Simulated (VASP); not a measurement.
# TiTc (R-3m) in VASP: further runs, part 2 of 2

VASP 6.6.1.

## Step 4: Electric field gradients, PBEsol (equal xy, yz and zx shear strains of -1 %)

Contents of INCAR:

```
PREC = Accurate
ENCUT = 520
EDIFF = 1E-8
ISMEAR = -1
SIGMA = 0.08
LREAL = False
LASPH = True
NELM = 80
ALGO = Normal
ISIF = 2
LWAVE = False
LCHARG = False
GGA = PS
LEFG = True
NBANDS = 20
```

Contents of KPOINTS:

```
Automatic mesh
0
Gamma
  12 12 12
```

Contents of POSCAR:

```
TiTc
1.0
    3.1100000000     -0.0155500000     -0.0155500000
   -0.0155500000      3.1100000000     -0.0155500000
   -0.0155500000     -0.0155500000      3.1100000000
Ti Tc
1 1
Direct
    0.5000000000      0.5000000000      0.5000000000
    0.0000000000      0.0000000000      0.0000000000
```

Potentials or basis: VASP PAW PBE potentials, release 64 (Ti_sv, Tc_pv).

The run is started by

```
$ cat potpaw_PBE.64/Ti_sv/POTCAR potpaw_PBE.64/Tc_pv/POTCAR > POTCAR
$ mpirun -np 1 vasp_std > vasp.out
```

OUTCAR:

```text
PREC = Accurate
   ENCUT = 520
   EDIFF = 1E-8
   ISMEAR = -1
   LREAL = False
   LASPH = True
   NELM = 80
   ISIF = 2
   GGA = PS

 ion  position               nearest neighbor table
   1  0.500  0.500  0.500-   2 2.67   2 2.67   2 2.70   2 2.70   2 2.70   2 2.70   2 2.70   2 2.70

   2  0.000  0.000  0.000-   1 2.67   1 2.67   1 2.70   1 2.70   1 2.70   1 2.70   1 2.70   1 2.70

  LATTYP: Found a trigonal (rhomboedric) cell.
 ALAT       =     3.1100777490
 COS(alpha) =    -0.0099745013

  Lattice vectors:

 A1 = (   3.1100000000,  -0.0155500000,  -0.0155500000)
 A2 = (  -0.0155500000,   3.1100000000,  -0.0155500000)
 A3 = (  -0.0155500000,  -0.0155500000,   3.1100000000)

Analysis of symmetry for initial positions (statically):
=====================================================================
 Subroutine PRICEL returns:
 Original cell was already a primitive cell.

 Routine SETGRP: Setting up the symmetry group for a
[... 743 lines left out ...]
     3.110000000 -0.015550000 -0.015550000     0.321559567  0.001615877  0.001615877
    -0.015550000  3.110000000 -0.015550000     0.001615877  0.321559567  0.001615877
    -0.015550000 -0.015550000  3.110000000     0.001615877  0.001615877  0.321559567

 POSITION                                       TOTAL-FORCE (eV/Angst)
 -----------------------------------------------------------------------------------
      1.53945      1.53945      1.53945        -0.000000     -0.000000      0.000000
      0.00000      0.00000      0.00000         0.000000      0.000000      0.000000
 -----------------------------------------------------------------------------------
    total drift:                                0.000000      0.000000     -0.000000

  FREE ENERGIE OF THE ION-ELECTRON SYSTEM (eV)
  ---------------------------------------------------
  free  energy   TOTEN  =       -20.5638761238 eV

  energy  without entropy=      -20.5296710575  energy(sigma->0) =      -20.54677359

 Electric field gradients (V/A^2)
---------------------------------------------------------------------
 ion       V_xx      V_yy      V_zz      V_xy      V_xz      V_yz
---------------------------------------------------------------------
   1      -0.000    -0.000    -0.000    -0.009    -0.009    -0.009
   2       0.000    -0.000     0.000     2.954     2.954     2.954
---------------------------------------------------------------------

 Electric field gradients after diagonalization (V/A^2)
 (convention: |V_zz| > |V_xx| > |V_yy|)
----------------------------------------------------------------------
 ion       V_xx      V_yy      V_zz     asymmetry (V_yy - V_xx)/ V_zz
----------------------------------------------------------------------
   1       0.009     0.009    -0.018       0.000
   2      -2.954    -2.954     5.907       0.000
----------------------------------------------------------------------

           NMR quadrupolar parameters

 Cq : quadrupolar parameter    Cq=e*Q*V_zz/h
 eta: asymmetry parameters     (V_yy - V_xx)/ V_zz
 Q  : nuclear electric quadrupole moment in mb (millibarn)
----------------------------------------------------------------------
 ion       Cq(MHz)       eta       Q (mb)
----------------------------------------------------------------------
   1      -0.000       0.000       1.000
   2       0.014       0.000       1.000
----------------------------------------------------------------------
```

OSZICAR:

```text
N       E                     dE             d eps       ncg     rms          rms(c)
DAV:   1     0.299990252702E+03    0.29999E+03   -0.13421E+04  7632   0.143E+03
DAV:   2    -0.339265825374E+01   -0.30338E+03   -0.29556E+03  7900   0.429E+02
DAV:   3    -0.220531193461E+02   -0.18660E+02   -0.18297E+02 12776   0.103E+02
DAV:   4    -0.226808126025E+02   -0.62769E+00   -0.62522E+00  9164   0.146E+01
DAV:   5    -0.226968940346E+02   -0.16081E-01   -0.16080E-01  9592   0.200E+00    0.186E+01
DAV:   6    -0.213020829328E+02    0.13948E+01   -0.93439E+00  8004   0.284E+01    0.107E+01
DAV:   7    -0.208855232494E+02    0.41656E+00   -0.88125E+00  8420   0.193E+01    0.487E+00
DAV:   8    -0.205610966624E+02    0.32443E+00   -0.13893E+00  8760   0.878E+00    0.151E+00
DAV:   9    -0.205644289227E+02   -0.33323E-02   -0.77243E-02  8884   0.211E+00    0.576E-01
DAV:  10    -0.205638144741E+02    0.61445E-03   -0.76614E-03  8776   0.899E-01    0.915E-02
DAV:  11    -0.205639681831E+02   -0.15371E-03   -0.60548E-04  9608   0.219E-01    0.744E-02
DAV:  12    -0.205638762029E+02    0.91980E-04   -0.33293E-04  8704   0.109E-01    0.148E-02
DAV:  13    -0.205638757081E+02    0.49484E-06   -0.12945E-05  8628   0.328E-02    0.454E-03
DAV:  14    -0.205638761462E+02   -0.43814E-06   -0.14103E-06  8684   0.850E-03    0.180E-03
DAV:  15    -0.205638761169E+02    0.29292E-07   -0.18715E-07  8848   0.328E-03    0.418E-04
DAV:  16    -0.205638761238E+02   -0.69149E-08   -0.15540E-08  6352   0.121E-03
   1 F= -.20563876E+02 E0= -.20546774E+02  d E =-.342051E-01
```

It took 57 s on 1 thread of Intel Xeon 8481C, shared host; peak memory 0.23 GiB.

Results:

| Quantity | Value |
| --- | --- |
| Free energy | -20.5639 eV |
| Pressure | -8.3 GPa |
| Band gap on the k mesh | zero (an odd number of electrons rules out a gap without spin polarisation) |
| Largest electric field gradient by atom | Ti -0.0; Tc +5.9 V/Å² |

Electric field gradients, principal values (V/Å²):
| atom | least | middle | greatest (by size) |
| --- | --- | --- | --- |
| 1 Ti | 0.009 | 0.009 | -0.018 |
| 2 Tc | -2.954 | -2.954 | 5.907 |

Caveat: the cell differs from its parent crystal (equal xy, yz and zx shear strains of -1 %); the cell stands under tension; without QUAD_EFG the Cq values of the log hold for a quadrupole moment of 1 mb, not for the nuclei; the PAW data sets were made with another functional, which shifts forces and pressure a little.

## Step 5: Electric field gradients, PBEsol (equal xy, yz and zx shear strains of +1 %)

Contents of INCAR:

```
ALGO     = Normal         # electronic algorithm
EDIFF    = 1E-8           # SCF threshold, eV
ENCUT    = 520            # plane-wave cutoff, eV
GGA      = PS             # functional
ISIF     = 2              # what is computed and relaxed
ISMEAR   = -1             # smearing method
LASPH    = T              # aspherical terms in the spheres
LCHARG   = F              # write CHGCAR
LEFG     = T            
LREAL    = F              # projectors in reciprocal space
LWAVE    = F              # write WAVECAR
NBANDS   = 20             # bands
NELM     = 80             # most SCF steps
PREC     = Accurate       # precision mode
SIGMA    = 0.08           # smearing width, eV
```

Contents of KPOINTS:

```
k-points
0
Gamma
  12 12 12
```

Contents of POSCAR:

```
TiTc
1.0
    3.1100000000      0.0155500000      0.0155500000
    0.0155500000      3.1100000000      0.0155500000
    0.0155500000      0.0155500000      3.1100000000
Ti Tc
1 1
Direct
    0.5000000000      0.5000000000      0.5000000000
    0.0000000000      0.0000000000      0.0000000000
```

Potentials or basis: VASP PAW PBE potentials, release 64 (Ti_sv, Tc_pv).

The run is started by

```
$ cat potpaw_PBE.64/Ti_sv/POTCAR potpaw_PBE.64/Tc_pv/POTCAR > POTCAR
$ mpirun -np 1 vasp_std > vasp.out
```

OUTCAR:

```text
EDIFF = 1E-8
   ENCUT = 520
   GGA = PS
   ISIF = 2
   ISMEAR = -1
   LASPH = T
   LREAL = F
   NELM = 80
   PREC = Accurate

 ion  position               nearest neighbor table
   1  0.500  0.500  0.500-   2 2.68   2 2.68   2 2.68   2 2.68   2 2.68   2 2.68   2 2.72   2 2.72

   2  0.000  0.000  0.000-   1 2.68   1 2.68   1 2.68   1 2.68   1 2.68   1 2.68   1 2.72   1 2.72

  LATTYP: Found a trigonal (rhomboedric) cell.
 ALAT       =     3.1100777490
 COS(alpha) =     0.0100244988

  Lattice vectors:

 A1 = (   3.1100000000,   0.0155500000,   0.0155500000)
[... 764 lines left out ...]
  ---------------------------------------------------
  free  energy   TOTEN  =       -20.5640225987 eV

  energy  without entropy=      -20.5298407048  energy(sigma->0) =      -20.54693165

 Electric field gradients (V/A^2)
---------------------------------------------------------------------
 ion       V_xx      V_yy      V_zz      V_xy      V_xz      V_yz
---------------------------------------------------------------------
   1       0.000     0.000    -0.000     0.111     0.111     0.111
   2       0.000     0.000     0.000    -2.465    -2.465    -2.465
---------------------------------------------------------------------

 Electric field gradients after diagonalization (V/A^2)
 (convention: |V_zz| > |V_xx| > |V_yy|)
----------------------------------------------------------------------
 ion       V_xx      V_yy      V_zz     asymmetry (V_yy - V_xx)/ V_zz
----------------------------------------------------------------------
   1      -0.111    -0.111     0.222       0.000
   2       2.465     2.465    -4.930       0.000
----------------------------------------------------------------------

           NMR quadrupolar parameters

 Cq : quadrupolar parameter    Cq=e*Q*V_zz/h
 eta: asymmetry parameters     (V_yy - V_xx)/ V_zz
 Q  : nuclear electric quadrupole moment in mb (millibarn)
----------------------------------------------------------------------
 ion       Cq(MHz)       eta       Q (mb)
----------------------------------------------------------------------
   1       0.001       0.000       1.000
   2      -0.012       0.000       1.000
----------------------------------------------------------------------
```

stdout:

```text
POSCAR found type information on POSCAR TiTc
 POSCAR found :  2 types and       2 ions
 scaLAPACK will be used
 -----------------------------------------------------------------------------
|                                                                             |
|                                                                             |
|     You enforced a specific xc type in the INCAR file but a different       |
|     I HOPE YOU KNOW WHAT YOU ARE DOING!                                     |
|                                                                             |
 -----------------------------------------------------------------------------

 LDA part: xc-table for (Slater+PW92), standard interpolation
 POSCAR, INCAR and KPOINTS ok, starting setup
 FFT: planning ... GRIDC
 FFT: planning ... GRID_SOFT
 FFT: planning ... GRID
 WAVECAR not read
 entering main loop
ion   1

ion   2
```

Run time: 54 s. Hardware: 1 thread of Intel Xeon 8481C, shared host; peak memory 0.23 GiB.

Results:

```
Free energy                             : -20.5640 eV
Pressure                                : -8.3 GPa
Band gap on the k mesh                  : zero (an odd number of electrons rules out a gap without spin polarisation)
Largest electric field gradient by atom : Ti +0.2; Tc -4.9 V/Å²
```

Levels at points of the mesh, in eV from the Fermi level:
| k point | band 10 | band 11 | band 12 | band 13 | band 14 | band 15 | band 16 | band 17 |
| --- | --- | --- | --- | --- | --- | --- | --- | --- |
| (0.00, 0.00, 0.00) | -3.94 | -0.30 | -0.30 | -0.12 | 2.54 | 2.54 | 4.11 | 4.30 |
| (0.50, 0.00, 0.00) | -2.23 | -0.43 | -0.42 | -0.18 | 0.97 | 1.40 | 1.41 | 2.58 |
| (0.50, 0.50, 0.00) | -1.97 | -1.94 | 1.86 | 2.02 | 2.11 | 2.18 | 2.80 | 3.53 |
| (0.50, 0.50, 0.50) | -2.37 | -0.63 | -0.53 | -0.53 | 2.21 | 2.21 | 3.60 | 3.60 |

Electric field gradients, principal values (V/Å²):
```csv
atom,least,middle,greatest (by size)
1 Ti,-0.111,-0.111,0.222
2 Tc,2.465,2.465,-4.930
```

Caveat: the cell differs from its parent crystal (equal xy, yz and zx shear strains of +1 %); the cell stands under tension; without QUAD_EFG the Cq values of the log hold for a quadrupole moment of 1 mb, not for the nuclei; the PAW data sets were made with another functional, which shifts forces and pressure a little.

## Step 6: Overview

| cell | gap on the mesh (eV) | pressure (GPa) |
| --- | --- | --- |
| a = 3.110 Å, angles 91.1°, 2 atoms | none | -8.2 |
| a = 3.110 Å, angles 90.6°, 2 atoms | none | -8.3 |
| a = 3.110 Å, angles 89.4°, 2 atoms | none | -8.3 |

Alike in all rows: task electric field gradients; level PBEsol; potentials or basis VASP PAW PBE potentials, release 64 (Ti_sv, Tc_pv); no spin polarisation; k mesh 12 × 12 × 12; cutoff (eV) 520; smearing fermi-dirac 0.08 eV.

Caveats: the cell stands under tension; the PAW data sets were made with another functional, which shifts forces and pressure a little.

Absolute energies hang on the potentials; compare differences alone.
